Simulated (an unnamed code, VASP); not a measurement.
# RbCaH3: VASP beside the unnamed code, part 2 of 3

Aim: how closely do two programs agree when they are given the same cell, functional and k mesh? The cell is taken from a series of runs on this material, whose earlier steps may have relaxed, scaled, displaced or heated it; both programs get it as it stands.

VASP 6.6.1 and the unnamed code.

So far: The structure; VASP: zone-centre phonons, LDA.

### Step 2. VASP: zone-centre phonons, LDA (continued)

Level of this step: LDA; plane waves and PAW (Rb_sv, Ca_sv, H) (VASP).

OUTCAR, selected parts (step 2):

```text
ion  position               nearest neighbor table
   1  0.000  0.000  0.000-   3 3.11   4 3.11   5 3.11   3 3.11   4 3.11   3 3.11   5 3.11   3 3.11
                             4 3.11   5 3.11   4 3.11   5 3.11   2 3.81   2 3.81   2 3.81   2 3.81
   2  0.500  0.500  0.500-   1 3.81   1 3.81   1 3.81   1 3.81   1 3.81   1 3.81   1 3.81   1 3.81

  LATTYP: Found a simple cubic cell.
 ALAT       =     4.3999138084

 Subroutine GETGRP returns: Found 48 space group operations
 (whereof 48 operations were pure point group operations)

The static configuration has the point symmetry O_h .

 Found     10 irreducible k-points:

   k-points           NKPTS =     10   k-points in BZ     NKDIM =     10   number of bands    NBANDS=     17

   dimension x,y,z NGX =    32 NGY =   32 NGZ =   32
   dimension x,y,z NGXF=    64 NGYF=   64 NGZF=   64

   ENCUT  =  500.0 eV  36.75 Ry    6.06 a.u.   8.02  8.02  8.02*2*pi/ulx,y,z

   NELECT =      22.0000    total number of electrons

 k-points in reciprocal lattice and weights: Automatic mesh
   0.00000000  0.00000000  0.00000000       0.016
   0.25000000  0.00000000  0.00000000       0.094
   0.50000000  0.00000000  0.00000000       0.047
   0.25000000  0.25000000  0.00000000       0.188
   0.50000000  0.25000000  0.00000000       0.188
   0.50000000  0.50000000  0.00000000       0.047
   0.25000000  0.25000000  0.25000000       0.125
   0.50000000  0.25000000  0.25000000       0.188
   0.50000000  0.50000000  0.25000000       0.094
   0.50000000  0.50000000  0.50000000       0.016

 average (electrostatic) potential at core
       1 -37.4255       2 -47.8542       3 -33.5842       4 -33.5842       5 -33.5842

  Total       -0.0034545     -0.0034545     -0.0034545      0.0000000      0.0000000      0.0000000
  in kB       -0.0649778     -0.0649778     -0.0649778      0.0000000      0.0000000      0.0000000
  external PRESSURE =      -0.0649778 kB  Pullay stress =       0.0000000 kB

  energy-cutoff  :      500.00
  volume of cell :       85.18
      direct lattice vectors                 reciprocal lattice vectors
     4.399913808  0.000000000  0.000000000     0.227277179  0.000000000  0.000000000
     0.000000000  4.399913808  0.000000000     0.000000000  0.227277179  0.000000000
     0.000000000  0.000000000  4.399913808     0.000000000  0.000000000  0.227277179

 POSITION                                       TOTAL-FORCE (eV/Angst)
 -----------------------------------------------------------------------------------
      0.00000      0.00000      0.00000         0.000000      0.000000      0.000000
      2.19996      2.19996      2.19996         0.000000      0.000000      0.000000
      0.00000      2.19996      2.19996         0.000000      0.000000      0.000000
      2.19996      0.00000      2.19996         0.000000      0.000000      0.000000
      2.19996      2.19996      0.00000         0.000000      0.000000      0.000000
 -----------------------------------------------------------------------------------
    total drift:                                0.000000      0.000000     -0.000000

[...]
2    -0.00000    -1.06915    -0.00000
    3    -0.00000    -0.00000    -0.88315
 ion    5
    1    -0.88315     0.00000    -0.00000
    2     0.00000    -0.88315     0.00000
    3     0.00000     0.00000    -1.06915

 Eigenvectors and eigenvalues of the dynamical matrix
 ----------------------------------------------------

   1 f  =   36.428451 THz   228.886705 2PiTHz 1215.122313 cm-1   150.655898 meV
             X         Y         Z           dx          dy          dz
      0.000000  0.000000  0.000000     0.000000    0.000000   -0.004773
      2.199957  2.199957  2.199957     0.000000    0.000000   -0.135341
      0.000000  2.199957  2.199957    -0.000000    0.000000   -0.045101
      2.199957  0.000000  2.199957     0.000000   -0.000000   -0.045101
      2.199957  2.199957  0.000000     0.000000    0.000000    0.988732

   2 f  =   36.428451 THz   228.886705 2PiTHz 1215.122313 cm-1   150.655898 meV
             X         Y         Z           dx          dy          dz
      0.000000  0.000000  0.000000     0.004760   -0.000357    0.000000
      2.199957  2.199957  2.199957     0.134963   -0.010112    0.000000
      0.000000  2.199957  2.199957    -0.985969   -0.003370    0.000000
      2.199957  0.000000  2.199957     0.044975    0.073871   -0.000000
      2.199957  2.199957  0.000000     0.044975   -0.003370   -0.000000

   3 f  =   36.428451 THz   228.886705 2PiTHz 1215.122313 cm-1   150.655898 meV
             X         Y         Z           dx          dy          dz
      0.000000  0.000000  0.000000    -0.000357   -0.004760   -0.000000
      2.199957  2.199957  2.199957    -0.010112   -0.134963    0.000000
      0.000000  2.199957  2.199957     0.073871   -0.044975    0.000000
      2.199957  0.000000  2.199957    -0.003370    0.985969   -0.000000
      2.199957  2.199957  0.000000    -0.003370   -0.044975    0.000000

   4 f  =   12.080829 THz    75.906085 2PiTHz  402.973069 cm-1    49.962270 meV
             X         Y         Z           dx          dy          dz
      0.000000  0.000000  0.000000    -0.004782   -0.000369   -0.000669
      2.199957  2.199957  2.199957     0.228980    0.017648    0.032049
      0.000000  2.199957  2.199957    -0.030612   -0.052323   -0.095018
      2.199957  0.000000  2.199957    -0.678864   -0.002359   -0.095018
      2.199957  2.199957  0.000000    -0.678864   -0.052323   -0.004285

   5 f  =   12.080829 THz    75.906085 2PiTHz  402.973069 cm-1    49.962270 meV
             X         Y         Z           dx          dy          dz
      0.000000  0.000000  0.000000     0.000399   -0.004822   -0.000192
      2.199957  2.199957  2.199957    -0.019085    0.230914    0.009201
      0.000000  2.199957  2.199957     0.002552   -0.684600   -0.027280
      2.199957  0.000000  2.199957     0.056583   -0.030871   -0.027280
      2.199957  2.199957  0.000000     0.056583   -0.684600   -0.001230

   6 f  =   12.080829 THz    75.906085 2PiTHz  402.973069 cm-1    49.962270 meV
             X         Y         Z           dx          dy          dz
      0.000000  0.000000  0.000000     0.000652    0.000245   -0.004792
      2.199957  2.199957  2.199957    -0.031215   -0.011724    0.229475
      0.000000  2.199957  2.199957     0.004173    0.034758   -0.680331
      2.199957  0.000000  2.199957     0.092544    0.001567   -0.680331
      2.199957  2.199957  0.000000     0.092544    0.034758   -0.030678

   7 f  =   10.329131 THz    64.899846 2PiTHz  344.542732 cm-1    42.717835 meV
             X         Y         Z           dx          dy          dz
      0.000000  0.000000  0.000000     0.000000    0.000000    0.000000
      2.199957  2.199957  2.199957     0.000000    0.000000    0.000000
      0.000000  2.199957  2.199957    -0.000000    0.301947    0.048872
      2.199957  0.000000  2.199957    -0.637526    0.000000   -0.048872
      2.199957  2.199957  0.000000     0.637526   -0.301947    0.000000

   8 f  =   10.329131 THz    64.899846 2PiTHz  344.542732 cm-1    42.717835 meV
             X         Y         Z           dx          dy          dz
      0.000000  0.000000  0.000000    -0.000000   -0.000000   -0.000000
      2.199957  2.199957  2.199957    -0.000000   -0.000000    0.000000
      0.000000  2.199957  2.199957     0.000000    0.192614    0.665335
      2.199957  0.000000  2.199957     0.142230    0.000000   -0.665335
      2.199957  2.199957  0.000000    -0.142230   -0.192614    0.000000

   9 f  =   10.329131 THz    64.899846 2PiTHz  344.542732 cm-1    42.717835 meV
             X         Y         Z           dx          dy          dz
      0.000000  0.000000  0.000000     0.000000    0.000000   -0.000000
      2.199957  2.199957  2.199957     0.000000    0.000000    0.000000
      0.000000  2.199957  2.199957    -0.000000    0.609695   -0.234396
      2.199957  0.000000  2.199957     0.270797    0.000000    0.234396
      2.199957  2.199957  0.000000    -0.270797   -0.609695   -0.000000

  10 f  =    3.261252 THz    20.491048 2PiTHz  108.783643 cm-1    13.487447 meV
             X         Y         Z           dx          dy          dz
      0.000000  0.000000  0.000000    -0.001300    0.001650   -0.576940
      2.199957  2.199957  2.199957     0.001772   -0.002249    0.786504
      0.000000  2.199957  2.199957     0.000263   -0.000378    0.132039
      2.199957  0.000000  2.199957     0.000297   -0.000334    0.132039
      2.199957  2.199957  0.000000     0.000297   -0.000378    0.116920

  11 f  =    3.261252 THz    20.491048 2PiTHz  108.783643 cm-1    13.487447 meV
             X         Y         Z           dx          dy          dz
      0.000000  0.000000  0.000000    -0.479084    0.321463    0.001999
      2.199957  2.199957  2.199957     0.653104   -0.438229   -0.002724
      0.000000  2.199957  2.199957     0.097089   -0.073570   -0.000457
      2.199957  0.000000  2.199957     0.109644   -0.065146   -0.000457
      2.199957  2.199957  0.000000     0.109644   -0.073570   -0.000405

  12 f  =    3.261252 THz    20.491048 2PiTHz  108.783643 cm-1    13.487447 meV
             X         Y         Z           dx          dy          dz
      0.000000  0.000000  0.000000     0.321466    0.479085    0.000646
      2.199957  2.199957  2.199957    -0.438234   -0.653106   -0.000881
      0.000000  2.199957  2.199957    -0.065147   -0.109644   -0.000148
      2.199957  0.000000  2.199957    -0.073571   -0.097089   -0.000148
      2.199957  2.199957  0.000000    -0.073571   -0.109644   -0.000131

  13 f/i=    0.021360 THz     0.134208 2PiTHz    0.712488 cm-1     0.088337 meV
             X         Y         Z           dx          dy          dz
      0.000000  0.000000  0.000000    -0.101937   -0.810348   -0.005988
      2.199957  2.199957  2.199957    -0.069413   -0.551798   -0.004077
      0.000000  2.199957  2.199957    -0.011006   -0.088234   -0.000652
      2.199957  0.000000  2.199957    -0.011099   -0.087494   -0.000652
      2.199957  2.199957  0.000000    -0.011099   -0.088234   -0.000646

  14 f/i=    0.021360 THz     0.134208 2PiTHz    0.712488 cm-1     0.088337 meV
             X         Y         Z           dx          dy          dz
      0.000000  0.000000  0.000000     0.810119   -0.101752   -0.021072
      2.199957  2.199957  2.199957     0.551642   -0.069287   -0.014348
      0.000000  2.199957  2.199957     0.087469   -0.011079   -0.002294
      2.199957  0.000000  2.199957     0.088209   -0.010986   -0.002294
      2.199957  2.199957  0.000000     0.088209   -0.011079   -0.002275

  15 f/i=    0.021360 THz     0.134208 2PiTHz    0.712488 cm-1     0.088337 meV
             X         Y         Z           dx          dy          dz
      0.000000  0.000000  0.000000    -0.020160    0.008569   -0.816462
      2.199957  2.199957  2.199957    -0.013728    0.005835   -0.555961
      0.000000  2.199957  2.199957    -0.002177    0.000933   -0.088899
      2.199957  0.000000  2.199957    -0.002195    0.000925   -0.088899
      2.199957  2.199957  0.000000    -0.002195    0.000933   -0.088154

 MACROSCOPIC STATIC DIELECTRIC TENSOR IONIC CONTRIBUTION
 ------------------------------------------------------
           8.569313     0.000000     0.000000
           0.000000     8.569313    -0.000000
           0.000000    -0.000000     8.569313
 ------------------------------------------------------

 ELASTIC MODULI CONTR FROM IONIC RELAXATION (kBar)
 Direction    XX          YY          ZZ          XY          YZ          ZX
 --------------------------------------------------------------------------------
 XX           0.0000      0.0000      0.0000      0.0000      0.0000      0.0000
 YY           0.0000      0.0000      0.0000      0.0000      0.0000      0.0000
 ZZ           0.0000      0.0000      0.0000      0.0000      0.0000      0.0000
 XY           0.0000      0.0000      0.0000      0.0000      0.0000      0.0000
 YZ           0.0000      0.0000      0.0000      0.0000      0.0000      0.0000
 ZX           0.0000      0.0000      0.0000      0.0000      0.0000      0.0000
 --------------------------------------------------------------------------------

 PIEZOELECTRIC TENSOR IONIC CONTR  for field in x, y, z        (C/m^2)
          XX          YY          ZZ          XY          YZ          ZX
  --------------------------------------------------------------------------------
  x     0.00000     0.00000     0.00000     0.00000     0.00000     0.00000
  y     0.00000     0.00000     0.00000     0.00000     0.00000     0.00000
  z     0.00000     0.00000     0.00000     0.00000     0.00000     0.00000
```

The gap is read on the k-mesh alone, so it is an upper bound where the band edges lie off the mesh. Energies printed during the response cycles are not total energies of the cell.

[end of part 2 of 3]

[Lines on the potential files, build, host, timing and source positions are cut from VASP's logs without a mark.]

[Logs are printed without paths, hosts, clocks, repeated set-up lines and the standing remarks that a program may print on its own settings, such as how far it seeks lower states.]

[Hosts, paths, dates, database ids (printed as entryN), source tags and the programs' standing remarks are cut or masked in the printed files.]

[VASP runs that did not converge can be left out without a line of their own.]
